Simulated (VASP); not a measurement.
# CaCu2Si2 (I4/mmm) in VASP: notebook, part 2 of 2

VASP 6.6.1. Earlier steps stand in the parts before.

## Step 3: Single point, r2SCAN

This run uses another cell than the first one, of 16.06 Å³/atom.

Input file POSCAR:

```
CaCu2Si2
1.0
   -2.0186647600      2.0186647600      4.9275404000
    2.0186647600     -2.0186647600      4.9275404000
    2.0186647600      2.0186647600     -4.9275404000
Ca Si Cu
1 2 2
Direct
    0.0000000000      0.0000000000      0.0000000000
    0.3796957376      0.3796957376      0.0000000000
    0.6203042624      0.6203042624      0.0000000000
    0.7500000000      0.2500000000      0.5000000000
    0.2500000000      0.7500000000      0.5000000000
```

Input file INCAR.step1:

```
SYSTEM = CaCu2Si2
PREC = Accurate
ENCUT = 520
ISMEAR = -1
SIGMA = 0.1
LREAL = .FALSE.
LASPH = .TRUE.
NELM = 80
NBANDS = 28
GGA = PE
ALGO = Normal
EDIFF = 1E-4
LWAVE = .TRUE.
LCHARG = .FALSE.
```

Input file INCAR.step2:

```
SYSTEM = CaCu2Si2
PREC = Accurate
ENCUT = 520
EDIFF = 1E-6
ISMEAR = -1
SIGMA = 0.1
LREAL = .FALSE.
LASPH = .TRUE.
NELM = 80
ALGO = Normal
ISIF = 2
LWAVE = .FALSE.
LCHARG = .FALSE.
METAGGA = R2SCAN
LMIXTAU = .TRUE.
NBANDS = 28
ISTART = 1
```

Input file KPOINTS:

```
regular mesh
0
G
  11 11 11
  0 0 0
```

Potentials or basis: VASP PAW PBE potentials, release 64 (Ca_sv, Si, Cu).

Command:

```bash
$ cat potpaw_PBE.64/Ca_sv/POTCAR potpaw_PBE.64/Si/POTCAR potpaw_PBE.64/Cu/POTCAR > POTCAR
$ cp INCAR.step1 INCAR
$ mpirun -np 1 vasp_std > vasp.out
$ cp INCAR.step2 INCAR
$ mpirun -np 1 vasp_std > vasp.out
```

OUTCAR:

```text
SYSTEM = CaCu2Si2
   PREC = Accurate
   ENCUT = 520
   EDIFF = 1E-6
   ISMEAR = -1
   LREAL = .FALSE.
   LASPH = .TRUE.
   NELM = 80
   ISIF = 2
   METAGGA = R2SCAN
   ISTART = 1

 ion  position               nearest neighbor table
   1  0.000  0.000  0.000-   3 3.09   3 3.09   3 3.09   2 3.09   3 3.09   2 3.09   2 3.09   2 3.09

   2  0.380  0.380  0.000-   3 2.37   4 2.39   5 2.39   5 2.39   4 2.39   1 3.09   1 3.09   1 3.09
                             1 3.09
   3  0.620  0.620  0.000-   2 2.37   4 2.39   5 2.39   4 2.39   5 2.39   1 3.09   1 3.09   1 3.09
                             1 3.09
   4  0.750  0.250  0.500-   2 2.39   3 2.39   2 2.39   3 2.39
   5  0.250  0.750  0.500-   2 2.39   3 2.39   2 2.39   3 2.39

  LATTYP: Found a body centered tetragonal cell.
 ALAT       =     4.0373295200
 C/A-ratio  =     2.4409899542

  Lattice vectors:

 A1 = (  -2.0186647600,   2.0186647600,   4.9275404000)
 A2 = (   2.0186647600,  -2.0186647600,   4.9275404000)
 A3 = (   2.0186647600,   2.0186647600,  -4.9275404000)

Analysis of symmetry for initial positions (statically):
=====================================================================
 Subroutine PRICEL returns:
 Original cell was already a primitive cell.

 Routine SETGRP: Setting up the symmetry group for a
 body centered tetragonal supercell.

 Subroutine GETGRP returns: Found 16 space group operations
 (whereof 16 operations were pure point group operations)
 out of a pool of 16 trial point group operations.

The static configuration has the point symmetry D_4h.

Analysis of symmetry for dynamics (positions and initial velocities):
=====================================================================
 Subroutine PRICEL returns:
 Original cell was already a primitive cell.

 Routine SETGRP: Setting up the symmetry group for a
 body centered tetragonal supercell.

 Subroutine GETGRP returns: Found 16 space group operations
 (whereof 16 operations were pure point group operations)
 out of a pool of 16 trial point group operations.

The dynamic configuration has the point symmetry D_4h.

 Subroutine INISYM returns: Found 16 space group operations
 (whereof 16 operations are pure point group operations),
 and found     1 'primitive' translations

----------------------------------------------------------------------------------------

                                     Primitive cell

  volume of cell :      80.3191

  direct lattice vectors                    reciprocal lattice vectors
    -2.018664760  2.018664760  4.927540400     0.000000000  0.247688477  0.101470502
     2.018664760 -2.018664760  4.927540400     0.247688477  0.000000000  0.101470502
     2.018664760  2.018664760 -4.927540400     0.247688477  0.247688477  0.000000000

  length of vectors
     5.694793167  5.694793167  5.694793167     0.267667414  0.267667414  0.350284403

  position of ions in fractional coordinates (direct lattice)
     0.000000000  0.000000000  0.000000000
     0.379695738  0.379695738  0.000000000
     0.620304262  0.620304262  0.000000000
     0.750000000  0.250000000  0.500000000
     0.250000000  0.750000000  0.500000000

  ion indices of the primitive-cell ions
   primitive index   ion index
                 1           1
                 2           2
                 3           3
[... 28 lines left out ...]

 Following reciprocal coordinates:
            Coordinates               Weight
  0.000000  0.000000  0.000000      1.000000
  0.090909  0.000000 -0.000000      8.000000
  0.181818 -0.000000  0.000000      8.000000
  0.272727 -0.000000  0.000000      8.000000
  0.363636 -0.000000  0.000000      8.000000
  0.454545 -0.000000  0.000000      8.000000
[... 16 lines left out ...]
 -0.272727  0.181818  0.000000     16.000000
 -0.181818  0.181818  0.000000      4.000000
 [... further k-points ...]
   k-points           NKPTS =    126   k-points in BZ     NKDIM =    126   number of bands    NBANDS=     28
   number of dos      NEDOS =    301   number of ions     NIONS =      5
   total plane-waves  NPLWV =  74088
   dimension x,y,z NGX =    42 NGY =   42 NGZ =   42
   dimension x,y,z NGXF=    84 NGYF=   84 NGZF=   84
   ions per type =               1   2   2
   NGX,Y,Z   is equivalent  to a cutoff of  12.26, 12.26, 12.26 a.u.
   NGXF,Y,Z  is equivalent  to a cutoff of  24.52, 24.52, 24.52 a.u.
 SYSTEM =  CaCu2Si2
   PREC   = accura    normal or accurate (medium, high low for compatibility)
   ISTART =      1    job   : 0-new  1-cont  2-samecut
   ICHARG =      0    charge: 1-file 2-atom 10-const
   ISPIN  =      1    spin polarized calculation?
   LNONCOLLINEAR =      F non collinear calculations
   LSORBIT =      F    spin-orbit coupling
   LASPH  =      T    aspherical Exc in radial PAW
   ENCUT  =  520.0 eV  38.22 Ry    6.18 a.u.  10.59 10.59 10.59*2*pi/ulx,y,z
   NELM   =     80;   NELMIN=  2; NELMDL=  0     # of ELM steps
   EDIFF  = 0.1E-05   stopping-criterion for ELM
   LREAL  =      F    real-space projection
   EDIFFG = 0.1E-04   stopping-criterion for IOM
   NSW    =      0    number of steps for IOM
   IBRION =     -1    ionic relax: 0-MD 1-quasi-New 2-CG
   NFREE  =      0    steps in history (QN), initial steepest desc. (CG)
   ISIF   =      2    stress and relaxation
   ISYM   =      2    0-nonsym 1-usesym 2-fastsym
   POTIM  = 0.5000    time-step for ionic-motion
   TEBEG  =    0.0;   TEEND  =   0.0 temperature during run
   PSTRESS=    0.0 pullay stress
   NELECT =      40.0000    total number of electrons
   NUPDOWN=      -1.0000    fix difference up-down
   EMIN   =  10.00;   EMAX   =-10.00  energy-range for DOS
   EFERMI =   0.00;   METHOD = LEGACY
   ISMEAR =    -1;   SIGMA  =   0.10  broadening in eV -4-tet -1-fermi 0-gaus
   EFERMI_NEDOS =   21; number of points for ismear=-14 and -15
   IALGO  =     38    algorithm
   IMIX   =      4    mixing-type and parameters
     AMIX     =   0.40;   BMIX     =  1.00
     AMIX_MAG =   1.60;   BMIX_MAG =  1.00
  volume/ion in A,a.u.               =      16.06       108.40
  Fermi-wavevector in a.u.,A,eV,Ry     =   1.297643  2.452190 22.910550  1.683878
  Thomas-Fermi vector in A             =   2.429023
   LORBIT       =      0    0 simple, 1 ext, 2 COOP (PROOUT), +10 PAW based schemes
   METAGGA = R2SCAN    functional components
   LHFCALC =     F    Hartree Fock is set to
   AEXX    =    0.0000 exact exchange contribution
   IVDW    =     0    specifies the selected vdW correction
   LEPSILON=     F    determine dielectric tensor
   LRPA    =     F    only Hartree local field effects (RPA)
 non-spin polarized calculation
  energy-cutoff  :      520.00
  volume of cell :       80.32
 maximum number of plane-waves:      2190
   NGX = 21   NGY = 21   NGZ = 21

 number of electron      40.0000016 magnetization

 Free energy of the ion-electron system (eV)
  ---------------------------------------------------
  ext. energy  EPLUGINS =         0.00000000
  ---------------------------------------------------
  free energy    TOTEN  =       -48.38841693 eV

  energy without entropy =      -48.33805168  energy(sigma->0) =      -48.36323430

 E-fermi :   6.6511     XC(G=0): -11.6008

 val. band max:        6.6477504872   @ k =  -0.4545   0.0909  -0.0000
 cond. band min:       6.6566957086   @ k =   0.3636   0.0909   0.0000
 fundamental gap:      0.0089452215
 Fermi energy:         6.6511058379

 k-point     1 :       0.0000    0.0000    0.0000
  band No.  band energies     occupation
      1     -35.3918      2.00000
      2     -15.5919      2.00000
      3     -15.5573      2.00000
      4     -15.5572      2.00000
      5      -4.6594      2.00000
      6      -0.3160      2.00000
[... 733 lines left out ...]
     27      12.2257      0.00000
     28      12.8560      0.00000

 [... further k-points ...]

------------------------ aborting loop because EDIFF is reached ----------------------------------------

  FORCE on cell =-STRESS in cart. coord.  units (eV):
  Direction    XX          YY          ZZ          XY          YZ          ZX
  --------------------------------------------------------------------------------------
  -------------------------------------------------------------------------------------
  Total        0.1376544      0.1376544      0.0506886      0.0000000      0.0000000      0.0000000
  in kB        2.7458830      2.7458830      1.0111188      0.0000000      0.0000000      0.0000000
  external PRESSURE =       2.1676283 kB  Pullay stress =       0.0000000 kB

 VOLUME and BASIS-vectors are now :
 -----------------------------------------------------------------------------
  energy-cutoff  :      520.00
  volume of cell :       80.32
      direct lattice vectors                 reciprocal lattice vectors
    -2.018664760  2.018664760  4.927540400     0.000000000  0.247688477  0.101470502
     2.018664760 -2.018664760  4.927540400     0.247688477  0.000000000  0.101470502
     2.018664760  2.018664760 -4.927540400     0.247688477  0.247688477  0.000000000

 POSITION                                       TOTAL-FORCE (eV/Angst)
 -----------------------------------------------------------------------------------
      0.00000      0.00000      0.00000         0.000000      0.000000     -0.000000
      0.00000      0.00000      3.74193         0.000000      0.000000      0.018934
      0.00000      0.00000      6.11315        -0.000000     -0.000000     -0.018934
      0.00000      2.01866      2.46377         0.000000      0.000000     -0.000000
      2.01866      0.00000      2.46377         0.000000      0.000000      0.000000
 -----------------------------------------------------------------------------------
    total drift:                               -0.000000     -0.000000      0.000000

  FREE ENERGIE OF THE ION-ELECTRON SYSTEM (eV)
  ---------------------------------------------------
  free  energy   TOTEN  =       -48.3884169299 eV

  energy  without entropy=      -48.3380516797  energy(sigma->0) =      -48.36323430
```

Wall time 27 min (1 thread of AMD EPYC 7R13, shared host); peak memory 0.48 GiB.

What came out:

```yaml
Free_energy: -48.3884 eV
Pressure: 0.2 GPa
Largest_force: 0.019 eV/Å
Band_gap_on_the_k_mesh: zero (bands 20 and 21 overlap by 3.07 eV)
```

Forces on the atoms (eV/Å):
```
Ca   0.000  0.000  0.000
Si   0.000  0.000  0.019
Si   0.000  0.000 -0.019
Cu   0.000  0.000  0.000
Cu   0.000  0.000  0.000
```

Levels at points of the mesh, in eV from the Fermi level:
| k point | band 17 | band 18 | band 19 | band 20 | band 21 | band 22 | band 23 | band 24 |
| --- | --- | --- | --- | --- | --- | --- | --- | --- |
| (0.00, 0.00, 0.00) | -2.66 | -1.30 | -1.30 | 0.87 | 0.96 | 0.96 | 2.83 | 3.80 |

Caveat: the PAW data sets were made with another functional, which shifts forces and pressure a little.

The gap in the log of VASP goes by the Fermi energy; the results here count the filled bands.